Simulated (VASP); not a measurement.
# Ba4Bi3 (I-43d) in VASP: single point with r2SCAN

Aim: the single point of Ba4Bi3 with r2SCAN.

Program: VASP 6.6.1. These are calculated values, not measurements. Logs are shortened: lines on timing, memory, paths and dates and some standing lists are left out, and cuts for length are marked.

## (1) The cell of the first run

The structure is cubic, space group I-43d (No. 220). The conventional cell has a = 10.686 Å, b = 10.686 Å, c = 10.686 Å, α = 90.00°, β = 90.00°, γ = 90.00°. Ba (site symmetry 3) has 6 Bi at 3.57 to 3.83 Å and 5 Ba at 4.10 to 4.63 Å within 4.7 Å. Within 4.7 Å of Bi (site symmetry -4) lie 8 Ba at 3.57 to 3.83 Å.

## (2) Single point, r2SCAN

The input, POSCAR:

```
Ba4Bi3
1.0
   -5.3428047629      5.3428047629      5.3428047629
    5.3428047629     -5.3428047629      5.3428047629
    5.3428047629      5.3428047629     -5.3428047629
Ba Bi
8 6
Direct
    0.1444953443      0.1444953443      0.1444953443
    0.8555046557      0.5000000000      0.0000000000
    0.5000000000      0.0000000000      0.3555046557
    0.0000000000      0.8555046557      0.5000000000
    0.3555046557      0.5000000000      0.0000000000
    0.6444953443      0.6444953443      0.6444953443
    0.0000000000      0.3555046557      0.5000000000
    0.5000000000      0.0000000000      0.8555046557
    0.2500000000      0.6250000000      0.3750000000
    0.3750000000      0.2500000000      0.6250000000
    0.7500000000      0.8750000000      0.1250000000
    0.1250000000      0.7500000000      0.8750000000
    0.6250000000      0.3750000000      0.2500000000
    0.8750000000      0.1250000000      0.7500000000
```

The input, INCAR.step1:

```
PREC = Accurate ; ENCUT = 520
ISMEAR = -1 ; SIGMA = 0.1
LREAL = F ; LASPH = T
NELM = 100 ; NBANDS = 98
GGA = PE ; ALGO = Normal
EDIFF = 1E-4 ; LWAVE = T
LCHARG = F ; KPAR = 4
```

The input, INCAR.step2:

```
PREC = Accurate ; ENCUT = 520
EDIFF = 1E-6 ; ISMEAR = -1
SIGMA = 0.1 ; LREAL = F
LASPH = T ; NELM = 100
ALGO = Normal ; ISIF = 2
LWAVE = F ; LCHARG = F
METAGGA = R2SCAN ; LMIXTAU = T
NBANDS = 98 ; ISTART = 1
KPAR = 4
```

The input, KPOINTS:

```
Automatic mesh
0
Gamma
  5 5 5
```

Potentials or basis: VASP PAW PBE potentials, release 64 (Ba_sv, Bi_d).

On the command line:

```console
$ cat potpaw_PBE.64/Ba_sv/POTCAR potpaw_PBE.64/Bi_d/POTCAR > POTCAR
$ cp INCAR.step1 INCAR
$ mpirun -np 4 vasp_std > vasp.out
$ cp INCAR.step2 INCAR
$ mpirun -np 4 vasp_std > vasp.out
```

OUTCAR:

```text
PREC = Accurate
   ENCUT = 520
   EDIFF = 1E-6
   ISMEAR = -1
   LREAL = F
   LASPH = T
   NELM = 100
   ISIF = 2
   METAGGA = R2SCAN
   ISTART = 1

 ion  position               nearest neighbor table
   1  0.144  0.144  0.144-  11 3.57  12 3.57  14 3.57  10 3.83  13 3.83   9 3.83   3 4.10   5 4.10
                             7 4.10   6 4.63   6 4.63
   2  0.856  0.500  0.000-   9 3.57  14 3.57  12 3.57  10 3.83  13 3.83  11 3.83   4 4.10   6 4.10
                             8 4.10   5 4.63   5 4.63
   3  0.500  0.000  0.356-   9 3.57  14 3.57  10 3.57  12 3.83  13 3.83  11 3.83   1 4.10   7 4.10
                             5 4.10   8 4.63   8 4.63
   4  0.000  0.856  0.500-  10 3.57  11 3.57  14 3.57  12 3.83  13 3.83   9 3.83   6 4.10   8 4.10
                             2 4.10   7 4.63   7 4.63
   5  0.356  0.500  0.000-  11 3.57  10 3.57  13 3.57  12 3.83   9 3.83  14 3.83   1 4.10   3 4.10
                             7 4.10   2 4.63   2 4.63
   6  0.644  0.644  0.644-  10 3.57   9 3.57  13 3.57  12 3.83  11 3.83  14 3.83   2 4.10   4 4.10
                             8 4.10   1 4.63   1 4.63
   7  0.000  0.356  0.500-  12 3.57  13 3.57   9 3.57  10 3.83  11 3.83  14 3.83   1 4.10   5 4.10
                             3 4.10   4 4.63   4 4.63
   8  0.500  0.000  0.856-  12 3.57  13 3.57  11 3.57  10 3.83   9 3.83  14 3.83   2 4.10   6 4.10
                             4 4.10   3 4.63   3 4.63
   9  0.250  0.625  0.375-   2 3.57   3 3.57   6 3.57   7 3.57   5 3.83   1 3.83   4 3.83   8 3.83
[... 7 lines left out ...]
  13  0.625  0.375  0.250-   8 3.57   6 3.57   7 3.57   5 3.57   1 3.83   2 3.83   3 3.83   4 3.83

  14  0.875  0.125  0.750-   3 3.57   2 3.57   1 3.57   4 3.57   5 3.83   6 3.83   7 3.83   8 3.83

  LATTYP: Found a body centered cubic cell.
 ALAT       =    10.6856095258

  Lattice vectors:

 A1 = (  -5.3428047629,   5.3428047629,   5.3428047629)
 A2 = (   5.3428047629,  -5.3428047629,   5.3428047629)
 A3 = (   5.3428047629,   5.3428047629,  -5.3428047629)

Analysis of symmetry for initial positions (statically):
=====================================================================
 Subroutine PRICEL returns:
 Original cell was already a primitive cell.

 Routine SETGRP: Setting up the symmetry group for a
 body centered cubic supercell.

 Subroutine GETGRP returns: Found 24 space group operations
 (whereof  3 operations were pure point group operations)
 out of a pool of 48 trial point group operations.

The static configuration has the point symmetry C_3 .
 The point group associated with its full space group is T_d .

Analysis of symmetry for dynamics (positions and initial velocities):
=====================================================================
 Subroutine PRICEL returns:
 Original cell was already a primitive cell.

 Routine SETGRP: Setting up the symmetry group for a
 body centered cubic supercell.

 Subroutine GETGRP returns: Found 24 space group operations
 (whereof  3 operations were pure point group operations)
 out of a pool of 48 trial point group operations.

The dynamic configuration has the point symmetry C_3 .
 The point group associated with its full space group is T_d .

 Subroutine INISYM returns: Found 24 space group operations
 (whereof  3 operations are pure point group operations),
 and found     1 'primitive' translations

----------------------------------------------------------------------------------------

                                     Primitive cell

  volume of cell :     610.0535

  direct lattice vectors                    reciprocal lattice vectors
    -5.342804763  5.342804763  5.342804763     0.000000000  0.093583805  0.093583805
     5.342804763 -5.342804763  5.342804763     0.093583805  0.000000000  0.093583805
     5.342804763  5.342804763 -5.342804763     0.093583805  0.093583805  0.000000000

  length of vectors
     9.254009304  9.254009304  9.254009304     0.132347486  0.132347486  0.132347486

  position of ions in fractional coordinates (direct lattice)
     0.144495344  0.144495344  0.144495344
     0.855504656  0.500000000  0.000000000
     0.500000000  0.000000000  0.355504656
     0.000000000  0.855504656  0.500000000
     0.355504656  0.500000000  0.000000000
     0.644495344  0.644495344  0.644495344
     0.000000000  0.355504656  0.500000000
     0.500000000  0.000000000  0.855504656
[... 38 lines left out ...]

  Length of vectors
     0.026469497  0.026469497  0.026469497

  Shift w.r.t. Gamma in fractional coordinates (k-lattice)
     0.000000000  0.000000000  0.000000000

 Subroutine IBZKPT returns following result:
 ===========================================

 Found     10 irreducible k-points:

 Following reciprocal coordinates:
            Coordinates               Weight
  0.000000  0.000000  0.000000      1.000000
  0.200000  0.000000  0.000000     12.000000
  0.400000  0.000000  0.000000     12.000000
  0.200000  0.200000  0.000000     24.000000
  0.400000  0.200000  0.000000     24.000000
  0.200000  0.200000  0.200000      8.000000
 -0.200000  0.200000  0.200000      6.000000
 -0.400000  0.400000  0.200000     24.000000
 -0.400000 -0.400000  0.200000      8.000000
 -0.400000  0.400000  0.400000      6.000000
   k-points           NKPTS =     10   k-points in BZ     NKDIM =     10   number of bands    NBANDS=     98
   number of dos      NEDOS =    301   number of ions     NIONS =     14
   total plane-waves  NPLWV = 343000
   dimension x,y,z NGX =    70 NGY =   70 NGZ =   70
   dimension x,y,z NGXF=   140 NGYF=  140 NGZF=  140
   ions per type =               8   6
   NGX,Y,Z   is equivalent  to a cutoff of  12.58, 12.58, 12.58 a.u.
   NGXF,Y,Z  is equivalent  to a cutoff of  25.15, 25.15, 25.15 a.u.
 SYSTEM =  unknown system
   PREC   = accura    normal or accurate (medium, high low for compatibility)
   ISTART =      1    job   : 0-new  1-cont  2-samecut
   ICHARG =      0    charge: 1-file 2-atom 10-const
   ISPIN  =      1    spin polarized calculation?
   LNONCOLLINEAR =      F non collinear calculations
   LSORBIT =      F    spin-orbit coupling
   LASPH  =      T    aspherical Exc in radial PAW
   ENCUT  =  520.0 eV  38.22 Ry    6.18 a.u.  17.21 17.21 17.21*2*pi/ulx,y,z
   NELM   =    100;   NELMIN=  2; NELMDL=  0     # of ELM steps
   EDIFF  = 0.1E-05   stopping-criterion for ELM
   LREAL  =      F    real-space projection
   EDIFFG = 0.1E-04   stopping-criterion for IOM
   NSW    =      0    number of steps for IOM
   IBRION =     -1    ionic relax: 0-MD 1-quasi-New 2-CG
   NFREE  =      0    steps in history (QN), initial steepest desc. (CG)
   ISIF   =      2    stress and relaxation
   ISYM   =      2    0-nonsym 1-usesym 2-fastsym
   POTIM  = 0.5000    time-step for ionic-motion
   TEBEG  =    0.0;   TEEND  =   0.0 temperature during run
   PSTRESS=    0.0 pullay stress
   NELECT =     170.0000    total number of electrons
   NUPDOWN=      -1.0000    fix difference up-down
   EMIN   =  10.00;   EMAX   =-10.00  energy-range for DOS
   EFERMI =   0.00;   METHOD = LEGACY
   ISMEAR =    -1;   SIGMA  =   0.10  broadening in eV -4-tet -1-fermi 0-gaus
   EFERMI_NEDOS =   21; number of points for ismear=-14 and -15
   IALGO  =     38    algorithm
   IMIX   =      4    mixing-type and parameters
     AMIX     =   0.40;   BMIX     =  1.00
     AMIX_MAG =   1.60;   BMIX_MAG =  1.00
  volume/ion in A,a.u.               =      43.58       294.06
  Fermi-wavevector in a.u.,A,eV,Ry     =   1.069306  2.020695 15.557098  1.143414
  Thomas-Fermi vector in A             =   2.204981
   LORBIT       =      0    0 simple, 1 ext, 2 COOP (PROOUT), +10 PAW based schemes
   METAGGA = R2SCAN    functional components
   LHFCALC =     F    Hartree Fock is set to
   AEXX    =    0.0000 exact exchange contribution
   IVDW    =     0    specifies the selected vdW correction
   LEPSILON=     F    determine dielectric tensor
   LRPA    =     F    only Hartree local field effects (RPA)
 non-spin polarized calculation
  energy-cutoff  :      520.00
  volume of cell :      610.05
 maximum number of plane-waves:     16452
 NGX is ok and might be reduce to    70
   NGX = 35   NGY = 35   NGZ = 35

 number of electron     169.9999997 magnetization

 Free energy of the ion-electron system (eV)
  ---------------------------------------------------
  ext. energy  EPLUGINS =         0.00000000
  ---------------------------------------------------
  free energy    TOTEN  =      -578.54449557 eV

  energy without entropy =     -578.18977528  energy(sigma->0) =     -578.36713542

 E-fermi :   2.9014     XC(G=0):  -9.0415

 val. band max:        2.8703692451   @ k =   0.2000   0.2000   0.0000
 cond. band min:       2.9286663202   @ k =   0.2000   0.2000   0.0000
 fundamental gap:      0.0582970751
 Fermi energy:         2.9014283473

 k-point     1 :       0.0000    0.0000    0.0000
  band No.  band energies     occupation
      1     -25.8609      2.00000
      2     -25.8441      2.00000
      3     -25.8148      2.00000
      4     -25.8148      2.00000
      5     -25.8148      2.00000
      6     -25.8083      2.00000
[... 989 lines left out ...]
     96       6.2098      0.00000
     97       6.2865      0.00000
 [bands above 97 left out]

------------------------ aborting loop because EDIFF is reached ----------------------------------------

  FORCE on cell =-STRESS in cart. coord.  units (eV):
  Direction    XX          YY          ZZ          XY          YZ          ZX
  --------------------------------------------------------------------------------------
  -------------------------------------------------------------------------------------
  Total        0.8476744      0.8476744      0.8476744     -0.0000000      0.0000000      0.0000000
  in kB        2.2262387      2.2262387      2.2262387     -0.0000000      0.0000000      0.0000000
  external PRESSURE =       2.2262387 kB  Pullay stress =       0.0000000 kB

 VOLUME and BASIS-vectors are now :
 -----------------------------------------------------------------------------
  energy-cutoff  :      520.00
  volume of cell :      610.05
      direct lattice vectors                 reciprocal lattice vectors
    -5.342804763  5.342804763  5.342804763     0.000000000  0.093583805  0.093583805
     5.342804763 -5.342804763  5.342804763     0.093583805  0.000000000  0.093583805
     5.342804763  5.342804763 -5.342804763     0.093583805  0.093583805  0.000000000

 POSITION                                       TOTAL-FORCE (eV/Angst)
 -----------------------------------------------------------------------------------
      0.77201      0.77201      0.77201         0.000241      0.000241      0.000241
     -1.89939      1.89939      7.24220         0.000241     -0.000241     -0.000241
     -0.77201      4.57079      0.77201        -0.000241     -0.000241      0.000241
      7.24220     -1.89939      1.89939        -0.000241      0.000241     -0.000241
      0.77201     -0.77201      4.57079         0.000241     -0.000241     -0.000241
      3.44341      3.44341      3.44341         0.000241      0.000241      0.000241
      4.57079      0.77201     -0.77201        -0.000241      0.000241     -0.000241
      1.89939      7.24220     -1.89939        -0.000241     -0.000241      0.000241
      4.00710     -0.00000      2.67140         0.000000     -0.000000      0.000000
      2.67140      4.00710     -0.00000         0.000000     -0.000000     -0.000000
      1.33570     -0.00000      8.01421         0.000000     -0.000000      0.000000
      8.01421      1.33570      0.00000         0.000000     -0.000000     -0.000000
     -0.00000      2.67140      4.00710         0.000000     -0.000000      0.000000
      0.00000      8.01421      1.33570         0.000000     -0.000000     -0.000000
 -----------------------------------------------------------------------------------
    total drift:                               -0.000000     -0.000000     -0.000000

  FREE ENERGIE OF THE ION-ELECTRON SYSTEM (eV)
  ---------------------------------------------------
  free  energy   TOTEN  =      -578.5444955690 eV

  energy  without entropy=     -578.1897752753  energy(sigma->0) =     -578.36713542
```

It took 19 min on 4 MPI ranks of Intel Xeon Platinum 8375C at 2.90GHz (Ice Lake), shared host; peak memory 1.1 GiB.

Results:

```yaml
Free_energy: -578.5445 eV
Pressure: 0.2 GPa
Band_gap_on_the_k_mesh: zero (bands 85 and 86 overlap by 0.61 eV)
```

Levels at points of the mesh, in eV from the Fermi level:
| k point | band 84 | band 85 | band 86 | band 87 | band 88 | band 89 |
| --- | --- | --- | --- | --- | --- | --- |
| (0.00, 0.00, 0.00) | 0.45 | 0.45 | 0.45 | 1.53 | 1.53 | 1.87 |

Caveat: the PAW data sets were made with another functional, which shifts forces and pressure a little; spin-orbit coupling is left out, which moves the levels of the heavy elements.

The gap in the log of VASP goes by the Fermi energy; the results here count the filled bands.